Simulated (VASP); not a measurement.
Input of a VASP 6.6.1 run:

File INCAR:

```
SYSTEM = C
  PREC = Accurate
  ENCUT = 520
  EDIFF = 1E-7
  ISMEAR = 0
  SIGMA = 0.05
  LREAL = .False.
  LASPH = .True.
  NELM = 100
  ALGO = Normal
  ISIF = 2
  LWAVE = .False.
  LCHARG = .False.
  NBANDS = 11
```

KPOINTS

```
Automatic mesh
0
Gamma
  14 14 14
  0 0 0
```

Contents of POSCAR:

```
C
1.0
    0.0000000000      2.2454041173      3.0042176949
    1.2963593117      0.0000000000      3.0042176949
    1.2963593117      2.2454041173      0.0000000000
C
2
Direct
    0.1666700000      0.8333300000      0.1666700000
    0.8333300000      0.1666700000      0.8333300000
```

Potentials or basis: VASP PAW LDA potentials, release 64 (C).

The run is started by

```bash
$ cat potpaw_LDA.64/C/POTCAR > POTCAR
$ mpirun -np 1 vasp_std > vasp.out
```

(1) Predict the largest force.

(2) Predict the pressure.

(3) Estimate the band gap on the k mesh.

## Answers

(1) 0.032 eV/Å.

(2) -41.1 GPa.

(3) none (metal or under the smearing width).

Caveat: the pressure on the cell as given is tens of GPa.

Run time: the LDA single point behind this (2 atoms in its input) took 43 s of wall time on one MPI rank of Intel Xeon Platinum 8488C (Sapphire Rapids). The host was shared with other jobs.
